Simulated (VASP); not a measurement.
# BiBrO (P4/nmm) in VASP: further runs, part 3 of 3

VASP 6.6.1. The steps go on from the part before.

### Step 4. Electric field gradients, r2SCAN

POSCAR

```
BiBrO
1.0
    3.9160000000      0.0000000000      0.0000000000
    0.0000000000      3.9160000000      0.0000000000
    0.0000000000      0.0000000000      8.0770000000
Bi Br O
2 2 2
Direct
    0.5000000000      0.0000000000      0.8453262096
    0.0000000000      0.5000000000      0.1546737904
    0.5000000000      0.0000000000      0.3433962421
    0.0000000000      0.5000000000      0.6566037579
    0.5000000000      0.5000000000      0.0000000000
    0.0000000000      0.0000000000      0.0000000000
```

INCAR.step1

```
SYSTEM = BiBrO
PREC     = Accurate       ! precision mode
ENCUT    = 520            ! plane-wave cutoff, eV
ISMEAR   = 0              ! smearing method
SIGMA    = 0.01           ! smearing width, eV
LREAL    = .FALSE.        ! projectors in reciprocal space
LASPH    = .TRUE.         ! aspherical terms in the spheres
NELM     = 100            ! most SCF steps
NBANDS   = 37             ! bands
GGA      = PE             ! functional
ALGO     = Normal         ! electronic algorithm
EDIFF    = 1E-4           ! SCF threshold, eV
LWAVE    = .TRUE.         ! write WAVECAR
LCHARG   = .FALSE.        ! write CHGCAR
```

INCAR.step2

```
SYSTEM = BiBrO
PREC     = Accurate       ! precision mode
ENCUT    = 520            ! plane-wave cutoff, eV
EDIFF    = 1E-8           ! SCF threshold, eV
ISMEAR   = 0              ! smearing method
SIGMA    = 0.01           ! smearing width, eV
LREAL    = .FALSE.        ! projectors in reciprocal space
LASPH    = .TRUE.         ! aspherical terms in the spheres
NELM     = 100            ! most SCF steps
ALGO     = Normal         ! electronic algorithm
ISIF     = 2              ! what is computed and relaxed
LWAVE    = .FALSE.        ! write WAVECAR
LCHARG   = .FALSE.        ! write CHGCAR
METAGGA  = R2SCAN         ! meta-GGA
LMIXTAU  = .TRUE.       
LEFG     = .TRUE.       
NBANDS   = 37             ! bands
ISTART   = 1
```

KPOINTS

```
regular mesh
0
G
  5 5 3
  0 0 0
```

Potentials or basis: VASP PAW PBE potentials, release 64 (Bi_d, Br, O).

Run with:

```sh
$ cat potpaw_PBE.64/Bi_d/POTCAR potpaw_PBE.64/Br/POTCAR potpaw_PBE.64/O/POTCAR > POTCAR
$ cp INCAR.step1 INCAR
$ mpirun -np 1 vasp_std > vasp.out
$ cp INCAR.step2 INCAR
$ mpirun -np 1 vasp_std > vasp.out
```

OUTCAR:

```text
SYSTEM = BiBrO
   PREC = Accurate
   ENCUT = 520
   EDIFF = 1E-8
   ISMEAR = 0
   LREAL = .FALSE.
   LASPH = .TRUE.
   NELM = 100
   ISIF = 2
   METAGGA = R2SCAN
   ISTART = 1

 ion  position               nearest neighbor table
   1  0.500  0.000  0.845-   5 2.32   6 2.32   5 2.32   6 2.32   4 3.16   4 3.16   4 3.16   4 3.16
                             2 3.73   2 3.73   2 3.73   2 3.73
   2  0.000  0.500  0.155-   5 2.32   6 2.32   6 2.32   5 2.32   3 3.16   3 3.16   3 3.16   3 3.16
                             1 3.73   1 3.73   1 3.73   1 3.73
   3  0.500  0.000  0.343-   2 3.16   2 3.16   2 3.16   2 3.16
   4  0.000  0.500  0.657-   1 3.16   1 3.16   1 3.16   1 3.16
   5  0.500  0.500  0.000-   1 2.32   2 2.32   1 2.32   2 2.32
   6  0.000  0.000  0.000-   1 2.32   2 2.32   2 2.32   1 2.32

  LATTYP: Found a simple tetragonal cell.
 ALAT       =     3.9160000000
 C/A-ratio  =     2.0625638407

  Lattice vectors:

 A1 = (   3.9160000000,   0.0000000000,   0.0000000000)
 A2 = (   0.0000000000,   3.9160000000,   0.0000000000)
 A3 = (   0.0000000000,   0.0000000000,   8.0770000000)

Analysis of symmetry for initial positions (statically):
=====================================================================
 Subroutine PRICEL returns:
 Original cell was already a primitive cell.

 Routine SETGRP: Setting up the symmetry group for a
 simple tetragonal supercell.

 Subroutine GETGRP returns: Found 16 space group operations
 (whereof  8 operations were pure point group operations)
 out of a pool of 16 trial point group operations.

The static configuration has the point symmetry D_2d.
 The point group associated with its full space group is D_4h.

Analysis of symmetry for dynamics (positions and initial velocities):
=====================================================================
 Subroutine PRICEL returns:
 Original cell was already a primitive cell.

 Routine SETGRP: Setting up the symmetry group for a
 simple tetragonal supercell.

 Subroutine GETGRP returns: Found 16 space group operations
 (whereof  8 operations were pure point group operations)
 out of a pool of 16 trial point group operations.

The dynamic configuration has the point symmetry D_2d.
 The point group associated with its full space group is D_4h.

 Subroutine INISYM returns: Found 16 space group operations
 (whereof  8 operations are pure point group operations),
 and found     1 'primitive' translations

----------------------------------------------------------------------------------------

                                     Primitive cell

  volume of cell :     123.8612

  direct lattice vectors                    reciprocal lattice vectors
     3.916000000  0.000000000  0.000000000     0.255362615  0.000000000  0.000000000
     0.000000000  3.916000000  0.000000000     0.000000000  0.255362615  0.000000000
     0.000000000  0.000000000  8.077000000     0.000000000  0.000000000  0.123808345

  length of vectors
     3.916000000  3.916000000  8.077000000     0.255362615  0.255362615  0.123808345

[... 99 lines left out ...]
   LORBIT       =      0    0 simple, 1 ext, 2 COOP (PROOUT), +10 PAW based schemes
   METAGGA = R2SCAN    functional components
   LHFCALC =     F    Hartree Fock is set to
   AEXX    =    0.0000 exact exchange contribution
   IVDW    =     0    specifies the selected vdW correction
   LEPSILON=     F    determine dielectric tensor
   LRPA    =     F    only Hartree local field effects (RPA)
 non-spin polarized calculation
 Gauss-broadening in eV      SIGMA  =   0.01
  energy-cutoff  :      520.00
  volume of cell :      123.86
 maximum number of plane-waves:      3344
 NGX is ok and might be reduce to    30
   NGX = 15   NGY = 15   NGZ = 31

 number of electron      55.9999981 magnetization

 Free energy of the ion-electron system (eV)
  ---------------------------------------------------
  ext. energy  EPLUGINS =         0.00000000
  ---------------------------------------------------
  free energy    TOTEN  =      -162.91754940 eV

  energy without entropy =     -162.91754940  energy(sigma->0) =     -162.91754940

 E-fermi :   4.0697     XC(G=0): -10.5924

 val. band max:        3.9707892204   @ k =   0.4000   0.0000   0.3333
 cond. band min:       6.5788485332   @ k =   0.0000   0.0000   0.3333
 fundamental gap:      2.6080593128
 Fermi energy:         4.0697394600

 k-point     1 :       0.0000    0.0000    0.0000
  band No.  band energies     occupation
      1     -18.9707      2.00000
      2     -18.7330      2.00000
      3     -18.7330      2.00000
      4     -18.7230      2.00000
      5     -18.7207      2.00000
      6     -18.6895      2.00000
[... 469 lines left out ...]
     36      14.5158      0.00000
     37      15.2386      0.00000

------------------------ aborting loop because EDIFF is reached ----------------------------------------

  FORCE on cell =-STRESS in cart. coord.  units (eV):
  Direction    XX          YY          ZZ          XY          YZ          ZX
  --------------------------------------------------------------------------------------
  -------------------------------------------------------------------------------------
  Total        1.4869030      1.4869030      1.3943634      0.0000000      0.0000000      0.0000000
  in kB       19.2334754     19.2334754     18.0364513      0.0000000      0.0000000      0.0000000
  external PRESSURE =      18.8344674 kB  Pullay stress =       0.0000000 kB

 VOLUME and BASIS-vectors are now :
 -----------------------------------------------------------------------------
  energy-cutoff  :      520.00
  volume of cell :      123.86
      direct lattice vectors                 reciprocal lattice vectors
     3.916000000  0.000000000  0.000000000     0.255362615  0.000000000  0.000000000
     0.000000000  3.916000000  0.000000000     0.000000000  0.255362615  0.000000000
     0.000000000  0.000000000  8.077000000     0.000000000  0.000000000  0.123808345

 POSITION                                       TOTAL-FORCE (eV/Angst)
 -----------------------------------------------------------------------------------
      1.95800      0.00000      6.82770        -0.000000     -0.000000      0.016743
      0.00000      1.95800      1.24930         0.000000     -0.000000     -0.016743
      1.95800      0.00000      2.77361         0.000000     -0.000000      0.069253
      0.00000      1.95800      5.30339         0.000000     -0.000000     -0.069253
      1.95800      1.95800      0.00000        -0.000000     -0.000000      0.000000
      0.00000      0.00000      0.00000         0.000000      0.000000      0.000000
 -----------------------------------------------------------------------------------
    total drift:                                0.000000      0.000000      0.000000

  FREE ENERGIE OF THE ION-ELECTRON SYSTEM (eV)
  ---------------------------------------------------
  free  energy   TOTEN  =      -162.9175493974 eV

  energy  without entropy=     -162.9175493974  energy(sigma->0) =     -162.91754940

 Electric field gradients (V/A^2)
---------------------------------------------------------------------
 ion       V_xx      V_yy      V_zz      V_xy      V_xz      V_yz
---------------------------------------------------------------------
   1      56.443    56.443  -112.885     0.000     0.000     0.000
   2      56.443    56.443  -112.885    -0.000     0.000     0.000
   3      27.248    27.248   -54.496     0.000    -0.000     0.000
   4      27.248    27.248   -54.496     0.000     0.000     0.000
   5       2.695     2.695    -5.390    -0.000     0.000     0.000
   6       2.695     2.695    -5.390    -0.000     0.000    -0.000
---------------------------------------------------------------------

 Electric field gradients after diagonalization (V/A^2)
 (convention: |V_zz| > |V_xx| > |V_yy|)
----------------------------------------------------------------------
 ion       V_xx      V_yy      V_zz     asymmetry (V_yy - V_xx)/ V_zz
----------------------------------------------------------------------
   1      56.443    56.443  -112.885       0.000
   2      56.443    56.443  -112.885       0.000
   3      27.248    27.248   -54.496       0.000
   4      27.248    27.248   -54.496       0.000
   5       2.695     2.695    -5.390       0.000
   6       2.695     2.695    -5.390       0.000
----------------------------------------------------------------------

           NMR quadrupolar parameters

 Cq : quadrupolar parameter    Cq=e*Q*V_zz/h
 eta: asymmetry parameters     (V_yy - V_xx)/ V_zz
 Q  : nuclear electric quadrupole moment in mb (millibarn)
----------------------------------------------------------------------
 ion       Cq(MHz)       eta       Q (mb)
----------------------------------------------------------------------
   1      -0.273       0.000       1.000
   2      -0.273       0.000       1.000
   3      -0.132       0.000       1.000
   4      -0.132       0.000       1.000
   5      -0.013       0.000       1.000
   6      -0.013       0.000       1.000
----------------------------------------------------------------------
```

It took 2.3 min on 1 thread of Intel Xeon 6975P-C (Granite Rapids), shared host; peak memory 0.25 GiB.

Results:

```yaml
Free_energy: -162.9175 eV
Pressure: 1.9 GPa
Largest_force: 0.069 eV/Å
Band_gap_on_the_k_mesh: 2.61 eV, indirect (least direct gap 2.95 eV)
```

Forces in eV/Å, atoms in the order of the input:
```
Bi   0.000  0.000  0.017
Bi   0.000  0.000 -0.017
Br   0.000  0.000  0.069
Br   0.000  0.000 -0.069
O    0.000  0.000  0.000
O    0.000  0.000  0.000
```

Levels at points of the mesh, in eV from the valence-band top:
| k point | band 25 | band 26 | band 27 | band 28 | band 29 | band 30 | band 31 | band 32 |
| --- | --- | --- | --- | --- | --- | --- | --- | --- |
| (0.00, 0.00, 0.00) | -1.13 | -0.92 | -0.92 | -0.70 | 2.82 | 3.66 | 5.47 | 5.47 |

Electric field gradients, principal values (V/Å²):
| atom | least | middle | greatest (by size) |
| --- | --- | --- | --- |
| 1 Bi | 56.443 | 56.443 | -112.885 |
| 2 Bi | 56.443 | 56.443 | -112.885 |
| 3 Br | 27.248 | 27.248 | -54.496 |
| 4 Br | 27.248 | 27.248 | -54.496 |
| 5 O | 2.695 | 2.695 | -5.390 |
| 6 O | 2.695 | 2.695 | -5.390 |

Caveat: without QUAD_EFG the Cq values of the log hold for a quadrupole moment of 1 mb, not for the nuclei; the PAW data sets were made with another functional, which shifts forces and pressure a little; spin-orbit coupling is left out, which moves the levels of the heavy elements. r2SCAN opens gaps a little over a GGA but as a rule still falls short of measured ones.

### Step 5. The runs side by side

```tsv
level	potentials or basis	gap on the mesh (eV)	pressure (GPa)	largest force (eV/Å)
PBEsol	VASP PAW PBE potentials, release 64 (Bi_d, Br, O)	2.11	0.2	0.04
LDA	VASP PAW LDA potentials, release 64 (Bi_d, Br, O)	2.07	-2.2	0.14
r2SCAN	VASP PAW PBE potentials, release 64 (Bi_d, Br, O)	2.61	1.9	0.07
```

Alike in all rows: task electric field gradients; no spin polarisation; cell as given; k mesh 5 × 5 × 3; cutoff (eV) 520; smearing gaussian 0.01 eV.

Caveats: spin-orbit coupling is left out, which moves the levels of the heavy elements; the PAW data sets were made with another functional, which shifts forces and pressure a little (some runs).

Total energies depend on the potentials used, so only differences within one code and one set of settings carry meaning.
